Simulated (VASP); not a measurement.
# YSn3 in VASP: further runs, part 2 of 2

VASP 6.6.1. Earlier steps stand in the parts before.

**3. Electric field gradients, PBEsol (25.90 Å³/atom)**

This run uses another cell than the first one, of 25.90 Å³/atom.

File INCAR:

```
  PREC = Accurate
  ENCUT = 520
  EDIFF = 1E-8
  ISMEAR = -1
  SIGMA = 0.05
  LREAL = F
  LASPH = T
  NELM = 60
  ALGO = Normal
  ISIF = 2
  LWAVE = F
  LCHARG = F
  GGA = PS
  LEFG = T
  NBANDS = 34
```

File KPOINTS:

```
Automatic mesh
0
Gamma
  8 8 8
```

File POSCAR:

```
YSn3
1.0
    4.6969015628      0.0000000000      0.0000000000
    0.0000000000      4.6969015628      0.0000000000
    0.0000000000      0.0000000000      4.6969015628
Y Sn
1 3
Direct
    0.0000000000      0.0000000000      0.0000000000
    0.0000000000      0.5000000000      0.5000000000
    0.5000000000      0.0000000000      0.5000000000
    0.5000000000      0.5000000000      0.0000000000
```

Potentials or basis: VASP PAW PBE potentials, release 64 (Y_sv, Sn_d).

Command:

```console
$ cat potpaw_PBE.64/Y_sv/POTCAR potpaw_PBE.64/Sn_d/POTCAR > POTCAR
$ mpirun -np 1 vasp_std > vasp.out
```

OUTCAR:

```text
PREC = Accurate
   ENCUT = 520
   EDIFF = 1E-8
   ISMEAR = -1
   LREAL = F
   LASPH = T
   NELM = 60
   ISIF = 2
   GGA = PS

 ion  position               nearest neighbor table
   1  0.000  0.000  0.000-   2 3.32   3 3.32   4 3.32   2 3.32   3 3.32   2 3.32   4 3.32   2 3.32
                             3 3.32   4 3.32   3 3.32   4 3.32
   2  0.000  0.500  0.500-   1 3.32   3 3.32   4 3.32   1 3.32   4 3.32   1 3.32   3 3.32   1 3.32
                             3 3.32   4 3.32   4 3.32   3 3.32
   3  0.500  0.000  0.500-   1 3.32   2 3.32   4 3.32   1 3.32   4 3.32   2 3.32   4 3.32   4 3.32
                             1 3.32   2 3.32   1 3.32   2 3.32
   4  0.500  0.500  0.000-   1 3.32   2 3.32   3 3.32   2 3.32   3 3.32   1 3.32   3 3.32   3 3.32
                             1 3.32   2 3.32   2 3.32   1 3.32

  LATTYP: Found a simple cubic cell.
 ALAT       =     4.6969015628

  Lattice vectors:

 A1 = (   4.6969015628,   0.0000000000,   0.0000000000)
 A2 = (   0.0000000000,   4.6969015628,   0.0000000000)
 A3 = (   0.0000000000,   0.0000000000,   4.6969015628)

Analysis of symmetry for initial positions (statically):
=====================================================================
 Subroutine PRICEL returns:
 Original cell was already a primitive cell.

 Routine SETGRP: Setting up the symmetry group for a
 simple cubic supercell.

 Subroutine GETGRP returns: Found 48 space group operations
 (whereof 48 operations were pure point group operations)
 out of a pool of 48 trial point group operations.

[... 175 lines left out ...]
      1     -35.4997      2.00000
      2     -15.5239      2.00000
      3     -15.5239      2.00000
      4     -15.5239      2.00000
      5     -13.7869      2.00000
      6     -13.7869      2.00000
[... 877 lines left out ...]
     33      11.2253      0.00000
     34      12.4780      0.00000

 [... further k-points ...]
[... 5 lines left out ...]
  --------------------------------------------------------------------------------------
  -------------------------------------------------------------------------------------
  Total       -1.3206980     -1.3206980     -1.3206980      0.0000000     -0.0000000      0.0000000
  in kB      -20.4211273    -20.4211273    -20.4211273      0.0000000     -0.0000000      0.0000000
  external PRESSURE =     -20.4211273 kB  Pullay stress =       0.0000000 kB

 VOLUME and BASIS-vectors are now :
 -----------------------------------------------------------------------------
  energy-cutoff  :      520.00
  volume of cell :      103.62
      direct lattice vectors                 reciprocal lattice vectors
     4.696901563  0.000000000  0.000000000     0.212906314  0.000000000  0.000000000
     0.000000000  4.696901563  0.000000000     0.000000000  0.212906314  0.000000000
     0.000000000  0.000000000  4.696901563     0.000000000  0.000000000  0.212906314

 POSITION                                       TOTAL-FORCE (eV/Angst)
 -----------------------------------------------------------------------------------
      0.00000      0.00000      0.00000         0.000000      0.000000      0.000000
      0.00000      2.34845      2.34845         0.000000      0.000000      0.000000
      2.34845      0.00000      2.34845         0.000000      0.000000      0.000000
      2.34845      2.34845      0.00000         0.000000      0.000000      0.000000
 -----------------------------------------------------------------------------------
    total drift:                                0.000000      0.000000      0.000000

  FREE ENERGIE OF THE ION-ELECTRON SYSTEM (eV)
  ---------------------------------------------------
  free  energy   TOTEN  =       -21.5917498677 eV

  energy  without entropy=      -21.5709641531  energy(sigma->0) =      -21.58135701

 Electric field gradients (V/A^2)
---------------------------------------------------------------------
 ion       V_xx      V_yy      V_zz      V_xy      V_xz      V_yz
---------------------------------------------------------------------
   1      -0.000     0.000    -0.000     0.000     0.000     0.000
   2     138.784   -69.392   -69.392    -0.000     0.000    -0.000
   3     -69.392   138.784   -69.392     0.000    -0.000     0.000
   4     -69.392   -69.392   138.784     0.000    -0.000     0.000
---------------------------------------------------------------------

 Electric field gradients after diagonalization (V/A^2)
 (convention: |V_zz| > |V_xx| > |V_yy|)
----------------------------------------------------------------------
 ion       V_xx      V_yy      V_zz     asymmetry (V_yy - V_xx)/ V_zz
----------------------------------------------------------------------
   1       0.000    -0.000    -0.000       0.309
   2     -69.392   -69.392   138.784       0.000
   3     -69.392   -69.392   138.784       0.000
   4     -69.392   -69.392   138.784       0.000
----------------------------------------------------------------------

           NMR quadrupolar parameters

 Cq : quadrupolar parameter    Cq=e*Q*V_zz/h
 eta: asymmetry parameters     (V_yy - V_xx)/ V_zz
 Q  : nuclear electric quadrupole moment in mb (millibarn)
----------------------------------------------------------------------
 ion       Cq(MHz)       eta       Q (mb)
----------------------------------------------------------------------
   1      -0.000       0.309       1.000
   2       0.336       0.000       1.000
   3       0.336       0.000       1.000
   4       0.336       0.000       1.000
----------------------------------------------------------------------
```

stdout:

```text
POSCAR found type information on POSCAR Y Sn
 POSCAR found :  2 types and       4 ions
 scaLAPACK will be used
 -----------------------------------------------------------------------------
|                                                                             |
|                                                                             |
|     You enforced a specific xc type in the INCAR file but a different       |
|     I HOPE YOU KNOW WHAT YOU ARE DOING!                                     |
|                                                                             |
 -----------------------------------------------------------------------------

 LDA part: xc-table for (Slater+PW92), standard interpolation
 POSCAR, INCAR and KPOINTS ok, starting setup
 FFT: planning ... GRIDC
 FFT: planning ... GRID_SOFT
 FFT: planning ... GRID
 WAVECAR not read
 entering main loop
ion   1

ion   2

ion   3

ion   4
```

Wall time 77 s (1 thread of Intel Xeon Platinum 8488C (Sapphire Rapids), shared host); peak memory 0.27 GiB.

Results:

```
Free energy                             : -21.5917 eV
Pressure                                : -2.0 GPa
Band gap on the k mesh                  : zero (an odd number of electrons rules out a gap without spin polarisation)
Largest electric field gradient by atom : Y +0.0; Sn +138.8 V/Å²
```

Electric field gradients, principal values (V/Å²):
```csv
atom,least,middle,greatest (by size)
1 Y,0.000,0.000,0.000
2 Sn,-69.392,-69.392,138.784
3 Sn,-69.392,-69.392,138.784
4 Sn,-69.392,-69.392,138.784
```

Caveat: without QUAD_EFG the Cq values of the log hold for a quadrupole moment of 1 mb, not for the nuclei; the PAW data sets were made with another functional, which shifts forces and pressure a little; spin-orbit coupling is left out, which moves the levels of the heavy elements.

**4. Electric field gradients, PBEsol (26.92 Å³/atom)**

This run uses another cell than the first one, of 26.92 Å³/atom.

File INCAR:

```
SYSTEM = YSn3
PREC = Accurate ; ENCUT = 520
EDIFF = 1E-8 ; ISMEAR = -1
SIGMA = 0.05 ; LREAL = .False.
LASPH = .True. ; NELM = 80
ALGO = Normal ; ISIF = 2
LWAVE = .False. ; LCHARG = .False.
GGA = PS ; LEFG = .True.
NBANDS = 34
```

File KPOINTS:

```
Automatic mesh
0
Gamma
  8 8 8
  0 0 0
```

File POSCAR:

```
YSn3
1.0
    4.7575134294      0.0000000000      0.0000000000
    0.0000000000      4.7575134294      0.0000000000
    0.0000000000      0.0000000000      4.7575134294
Y Sn
1 3
Direct
    0.0000000000      0.0000000000      0.0000000000
    0.0000000000      0.5000000000      0.5000000000
    0.5000000000      0.0000000000      0.5000000000
    0.5000000000      0.5000000000      0.0000000000
```

Potentials or basis: VASP PAW PBE potentials, release 64 (Y_sv, Sn_d).

Command:

```console
$ cat potpaw_PBE.64/Y_sv/POTCAR potpaw_PBE.64/Sn_d/POTCAR > POTCAR
$ mpirun -np 1 vasp_std > vasp.out
```

OUTCAR:

```text
SYSTEM = YSn3
   PREC = Accurate
   ENCUT = 520
   EDIFF = 1E-8
   ISMEAR = -1
   LREAL = .False.
   LASPH = .True.
   NELM = 80
   ISIF = 2
   GGA = PS

 ion  position               nearest neighbor table
   1  0.000  0.000  0.000-   2 3.36   3 3.36   4 3.36   2 3.36   3 3.36   2 3.36   4 3.36   2 3.36
                             3 3.36   4 3.36   3 3.36   4 3.36
   2  0.000  0.500  0.500-   1 3.36   3 3.36   4 3.36   1 3.36   4 3.36   1 3.36   3 3.36   1 3.36
                             3 3.36   4 3.36   4 3.36   3 3.36
   3  0.500  0.000  0.500-   1 3.36   2 3.36   4 3.36   1 3.36   4 3.36   2 3.36   4 3.36   4 3.36
                             1 3.36   2 3.36   1 3.36   2 3.36
   4  0.500  0.500  0.000-   1 3.36   2 3.36   3 3.36   2 3.36   3 3.36   1 3.36   3 3.36   3 3.36
                             1 3.36   2 3.36   2 3.36   1 3.36

  LATTYP: Found a simple cubic cell.
[... 1121 lines left out ...]
   1       0.000     0.000     0.000     0.000    -0.000     0.000
   2     138.663   -69.331   -69.331     0.000    -0.000    -0.000
   3     -69.331   138.663   -69.331     0.000     0.000    -0.000
   4     -69.331   -69.331   138.663     0.000    -0.000    -0.000
---------------------------------------------------------------------

 Electric field gradients after diagonalization (V/A^2)
 (convention: |V_zz| > |V_xx| > |V_yy|)
----------------------------------------------------------------------
 ion       V_xx      V_yy      V_zz     asymmetry (V_yy - V_xx)/ V_zz
----------------------------------------------------------------------
   1       0.000     0.000     0.000      -0.046
   2     -69.331   -69.331   138.663       0.000
   3     -69.331   -69.331   138.663       0.000
   4     -69.331   -69.331   138.663       0.000
----------------------------------------------------------------------

           NMR quadrupolar parameters

 Cq : quadrupolar parameter    Cq=e*Q*V_zz/h
 eta: asymmetry parameters     (V_yy - V_xx)/ V_zz
 Q  : nuclear electric quadrupole moment in mb (millibarn)
----------------------------------------------------------------------
 ion       Cq(MHz)       eta       Q (mb)
----------------------------------------------------------------------
   1       0.000      -0.046       1.000
   2       0.335       0.000       1.000
   3       0.335       0.000       1.000
   4       0.335       0.000       1.000
----------------------------------------------------------------------
```

OSZICAR:

```text
N       E                     dE             d eps       ncg     rms          rms(c)
DAV:   1     0.506851949794E+03    0.50685E+03   -0.26501E+04  2412   0.228E+03
DAV:   2     0.429789008558E+02   -0.46387E+03   -0.45494E+03  2380   0.551E+02
DAV:   3    -0.189409536997E+02   -0.61920E+02   -0.61147E+02  2850   0.182E+02
DAV:   4    -0.220818346675E+02   -0.31409E+01   -0.31053E+01  3456   0.399E+01
DAV:   5    -0.222146100704E+02   -0.13278E+00   -0.13251E+00  3426   0.678E+00    0.198E+01
DAV:   6    -0.216093559466E+02    0.60525E+00   -0.10396E+00  3400   0.774E+00    0.135E+01
DAV:   7    -0.215498181089E+02    0.59538E-01   -0.12935E+00  3118   0.597E+00    0.339E+00
DAV:   8    -0.215341751098E+02    0.15643E-01   -0.62126E-01  2778   0.308E+00    0.756E-01
DAV:   9    -0.215174806394E+02    0.16694E-01   -0.15493E-01  3378   0.162E+00    0.337E-01
DAV:  10    -0.215156445350E+02    0.18361E-02   -0.12374E-02  2740   0.603E-01    0.333E-01
DAV:  11    -0.215157803267E+02   -0.13579E-03   -0.28890E-03  3228   0.214E-01    0.256E-01
DAV:  12    -0.215157343186E+02    0.46008E-04   -0.20547E-04  2916   0.980E-02    0.819E-02
DAV:  13    -0.215157274158E+02    0.69028E-05   -0.37800E-05  3246   0.243E-02    0.327E-02
DAV:  14    -0.215157262534E+02    0.11624E-05   -0.75546E-06  3712   0.114E-02    0.628E-03
DAV:  15    -0.215157260792E+02    0.17417E-06   -0.60784E-07  3230   0.367E-03    0.395E-03
DAV:  16    -0.215157261093E+02   -0.30094E-07   -0.12595E-07  2666   0.156E-03    0.163E-03
DAV:  17    -0.215157261273E+02   -0.17987E-07   -0.22804E-08  2352   0.652E-04    0.853E-05
DAV:  18    -0.215157261268E+02    0.53660E-09   -0.17253E-09  1386   0.334E-04
   1 F= -.21515726E+02 E0= -.21505541E+02  d E =-.203711E-01
```

Wall time 73 s (1 thread of Intel Xeon Platinum 8488C (Sapphire Rapids), shared host); peak memory 0.28 GiB.

Results:

```yaml
Free_energy: -21.5157 eV
Pressure: -4.0 GPa
Band_gap_on_the_k_mesh: zero (an odd number of electrons rules out a gap without spin polarisation)
Largest_electric_field_gradient_by_atom: Y +0.0; Sn +138.7 V/Å²
```

Electric field gradients, principal values (V/Å²):
| atom | least | middle | greatest (by size) |
| --- | --- | --- | --- |
| 1 Y | 0.000 | 0.000 | 0.000 |
| 2 Sn | -69.331 | -69.331 | 138.663 |
| 3 Sn | -69.331 | -69.331 | 138.663 |
| 4 Sn | -69.331 | -69.331 | 138.663 |

Caveat: the cell stands under tension; without QUAD_EFG the Cq values of the log hold for a quadrupole moment of 1 mb, not for the nuclei; the PAW data sets were made with another functional, which shifts forces and pressure a little; spin-orbit coupling is left out, which moves the levels of the heavy elements.

**5. Summary**

| cell | gap on the mesh (eV) | pressure (GPa) |
| --- | --- | --- |
| a = 4.666, b = 4.666, c = 4.573 Å, 4 atoms | none | 0.4 |
| a = 4.697 Å, 4 atoms | none | -2.0 |
| a = 4.758 Å, 4 atoms | none | -4.0 |

Alike in all rows: task electric field gradients; level PBEsol; potentials or basis VASP PAW PBE potentials, release 64 (Y_sv, Sn_d); no spin polarisation; k mesh 8 × 8 × 8; cutoff (eV) 520; smearing fermi-dirac 0.05 eV.

Caveats: the PAW data sets were made with another functional, which shifts forces and pressure a little; spin-orbit coupling is left out, which moves the levels of the heavy elements; the cell stands under tension (at least some runs).

Total energies depend on the potentials used, so only differences within one code and one set of settings carry meaning.
